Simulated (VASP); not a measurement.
# BeSe (F-43m) in VASP: single point with PBEsol

Aim: the single point of BeSe with PBEsol.

Program: VASP 6.6.1. These are calculated values, not measurements. Logs are shortened: lines on timing, memory, paths and dates and some standing lists are left out, and cuts for length are marked.

## 1. The cell of the first run

The structure is cubic, space group F-43m (No. 216). Conventional cell: a = 5.070 Å, b = 5.070 Å, c = 5.070 Å, α = 90.00°, β = 90.00°, γ = 90.00°. Be (site symmetry -43m) has 4 Se at 2.20 Å within 2.9 Å. Se (site symmetry -43m) has 4 Be at 2.20 Å within 2.9 Å.

## 2. Single point, PBEsol

The input, INCAR:

```
SYSTEM = BeSe
PREC = Accurate ; ENCUT = 600
EDIFF = 1E-6 ; ISMEAR = 0
SIGMA = 0.1 ; LREAL = .False.
LASPH = .True. ; NELM = 120
ALGO = Normal ; ISIF = 2
LWAVE = .False. ; LCHARG = .False.
GGA = PS ; NBANDS = 11
GGA_COMPAT = .False.
```

The input, KPOINTS:

```
Automatic mesh
0
Gamma
  6 6 6
  0 0 0
```

The input, POSCAR:

```
BeSe
1.0
    0.0000000000      2.5350000000      2.5350000000
    2.5350000000      0.0000000000      2.5350000000
    2.5350000000      2.5350000000      0.0000000000
Be Se
1 1
Direct
    0.0000000000      0.0000000000      0.0000000000
    0.2500000000      0.2500000000      0.2500000000
```

Potentials or basis: VASP PAW PBE potentials, release 64 (Be, Se).

Command:

```
$ cat potpaw_PBE.64/Be/POTCAR potpaw_PBE.64/Se/POTCAR > POTCAR
$ mpirun -np 1 vasp_std > vasp.out
```

OUTCAR:

```text
SYSTEM = BeSe
   PREC = Accurate
   ENCUT = 600
   EDIFF = 1E-6
   ISMEAR = 0
   LREAL = .False.
   LASPH = .True.
   NELM = 120
   ISIF = 2
   GGA = PS

 ion  position               nearest neighbor table
   1  0.000  0.000  0.000-   2 2.20   2 2.20   2 2.20   2 2.20
   2  0.250  0.250  0.250-   1 2.20   1 2.20   1 2.20   1 2.20

  LATTYP: Found a face centered cubic cell.
 ALAT       =     5.0700000000

  Lattice vectors:

 A1 = (   0.0000000000,   2.5350000000,   2.5350000000)
 A2 = (   2.5350000000,   0.0000000000,   2.5350000000)
 A3 = (   2.5350000000,   2.5350000000,   0.0000000000)

Analysis of symmetry for initial positions (statically):
=====================================================================
 Subroutine PRICEL returns:
 Original cell was already a primitive cell.

 Routine SETGRP: Setting up the symmetry group for a
 face centered cubic supercell.

 Subroutine GETGRP returns: Found 24 space group operations
 (whereof 24 operations were pure point group operations)
 out of a pool of 48 trial point group operations.

The static configuration has the point symmetry T_d .

Analysis of symmetry for dynamics (positions and initial velocities):
=====================================================================
 Subroutine PRICEL returns:
 Original cell was already a primitive cell.

 Routine SETGRP: Setting up the symmetry group for a
 face centered cubic supercell.

 Subroutine GETGRP returns: Found 24 space group operations
 (whereof 24 operations were pure point group operations)
 out of a pool of 48 trial point group operations.

The dynamic configuration has the point symmetry T_d .

 Subroutine INISYM returns: Found 24 space group operations
 (whereof 24 operations are pure point group operations),
 and found     1 'primitive' translations

----------------------------------------------------------------------------------------

                                     Primitive cell

  volume of cell :      32.5810

  direct lattice vectors                    reciprocal lattice vectors
     0.000000000  2.535000000  2.535000000    -0.197238659  0.197238659  0.197238659
     2.535000000  0.000000000  2.535000000     0.197238659 -0.197238659  0.197238659
     2.535000000  2.535000000  0.000000000     0.197238659  0.197238659 -0.197238659

  length of vectors
     3.585031381  3.585031381  3.585031381     0.341627378  0.341627378  0.341627378

[... 78 lines left out ...]
   ISYM   =      2    0-nonsym 1-usesym 2-fastsym
   POTIM  = 0.5000    time-step for ionic-motion
   TEBEG  =    0.0;   TEEND  =   0.0 temperature during run
   PSTRESS=    0.0 pullay stress
   NELECT =       8.0000    total number of electrons
   NUPDOWN=      -1.0000    fix difference up-down
   EMIN   =  10.00;   EMAX   =-10.00  energy-range for DOS
   EFERMI =   0.00;   METHOD = LEGACY
   ISMEAR =     0;   SIGMA  =   0.10  broadening in eV -4-tet -1-fermi 0-gaus
   EFERMI_NEDOS =   21; number of points for ismear=-14 and -15
   IALGO  =     38    algorithm
   IMIX   =      4    mixing-type and parameters
     AMIX     =   0.40;   BMIX     =  1.00
     AMIX_MAG =   1.60;   BMIX_MAG =  1.00
  volume/ion in A,a.u.               =      16.29       109.93
  Fermi-wavevector in a.u.,A,eV,Ry     =   1.025141  1.937235 14.298549  1.050914
  Thomas-Fermi vector in A             =   2.158965
   LORBIT       =      0    0 simple, 1 ext, 2 COOP (PROOUT), +10 PAW based schemes
   GGA     = PS    functional components
   LHFCALC =     F    Hartree Fock is set to
   AEXX    =    0.0000 exact exchange contribution
   IVDW    =     0    specifies the selected vdW correction
   LEPSILON=     F    determine dielectric tensor
   LRPA    =     F    only Hartree local field effects (RPA)
 non-spin polarized calculation
 Gauss-broadening in eV      SIGMA  =   0.10
  energy-cutoff  :      600.00
  volume of cell :       32.58
 maximum number of plane-waves:      1106
 NGX is ok and might be reduce to    30
   NGX = 15   NGY = 15   NGZ = 15

 number of electron       7.9999999 magnetization

 Free energy of the ion-electron system (eV)
  ---------------------------------------------------
  ext. energy  EPLUGINS =         0.00000000
  ---------------------------------------------------
  free energy    TOTEN  =        -9.43229369 eV

  energy without entropy =       -9.43229369  energy(sigma->0) =       -9.43229369

 E-fermi :   4.2206     XC(G=0):  -9.7621

 val. band max:        3.7085264274   @ k =   0.0000   0.0000   0.0000
 cond. band min:       6.0783485457   @ k =   0.5000   0.5000   0.0000
 fundamental gap:      2.3698221183
 Fermi energy:         4.2205501671

 k-point     1 :       0.0000    0.0000    0.0000
  band No.  band energies     occupation
      1     -10.4133      2.00000
      2       3.7085      2.00000
      3       3.7085      2.00000
      4       3.7085      2.00000
      5       8.2543      0.00000
      6       8.6713      0.00000
      7       8.6713      0.00000
      8       8.6713      0.00000
      9      15.8315      0.00000
     10      16.3243      0.00000
     11      16.3243      0.00000
[... 197 lines left out ...]
 k-point    16 :      -0.3333    0.5000    0.1667
  band No.  band energies     occupation
      1      -8.4098      2.00000
      2      -1.2140      2.00000
      3       0.0508      2.00000
      4       0.3068      2.00000
      5       8.1830      0.00000
      6       9.5982      0.00000
      7      12.7607      0.00000
      8      13.5388      0.00000
      9      17.4964      0.00000
     10      17.6320      0.00000
     11      20.0103      0.00000

------------------------ aborting loop because EDIFF is reached ----------------------------------------

  FORCE on cell =-STRESS in cart. coord.  units (eV):
  Direction    XX          YY          ZZ          XY          YZ          ZX
  --------------------------------------------------------------------------------------
  -------------------------------------------------------------------------------------
  Total        0.6779368      0.6779368      0.6779368      0.0000000      0.0000000     -0.0000000
  in kB       33.3377203     33.3377203     33.3377203      0.0000000      0.0000000     -0.0000000
  external PRESSURE =      33.3377203 kB  Pullay stress =       0.0000000 kB

 VOLUME and BASIS-vectors are now :
 -----------------------------------------------------------------------------
  energy-cutoff  :      600.00
  volume of cell :       32.58
      direct lattice vectors                 reciprocal lattice vectors
     0.000000000  2.535000000  2.535000000    -0.197238659  0.197238659  0.197238659
     2.535000000  0.000000000  2.535000000     0.197238659 -0.197238659  0.197238659
     2.535000000  2.535000000  0.000000000     0.197238659  0.197238659 -0.197238659

 POSITION                                       TOTAL-FORCE (eV/Angst)
 -----------------------------------------------------------------------------------
      0.00000      0.00000      0.00000         0.000000      0.000000      0.000000
      1.26750      1.26750      1.26750        -0.000000     -0.000000     -0.000000
 -----------------------------------------------------------------------------------
    total drift:                                0.000000      0.000000      0.000000

  FREE ENERGIE OF THE ION-ELECTRON SYSTEM (eV)
  ---------------------------------------------------
  free  energy   TOTEN  =        -9.4322936901 eV

  energy  without entropy=       -9.4322936901  energy(sigma->0) =       -9.43229369
```

stdout:

```text
POSCAR found type information on POSCAR BeSe
 POSCAR found :  2 types and       2 ions
 scaLAPACK will be used
 -----------------------------------------------------------------------------
|                                                                             |
|                                                                             |
|     You enforced a specific xc type in the INCAR file but a different       |
|     I HOPE YOU KNOW WHAT YOU ARE DOING!                                     |
|                                                                             |
 -----------------------------------------------------------------------------

 LDA part: xc-table for (Slater+PW92), standard interpolation
 POSCAR, INCAR and KPOINTS ok, starting setup
 FFT: planning ... GRIDC
 FFT: planning ... GRID_SOFT
 FFT: planning ... GRID
 WAVECAR not read
 entering main loop
```

It took 5.1 s on 1 thread of Intel Xeon 6975P-C (Granite Rapids), shared host; peak memory 0.16 GiB.

What came out:

- Free energy: -9.4323 eV
- Pressure: 3.3 GPa
- Band gap on the k mesh: 2.37 eV (least direct gap 4.55 eV)

Caveat: the cell stands under pressure; the PAW data sets were made with another functional, which shifts forces and pressure a little.
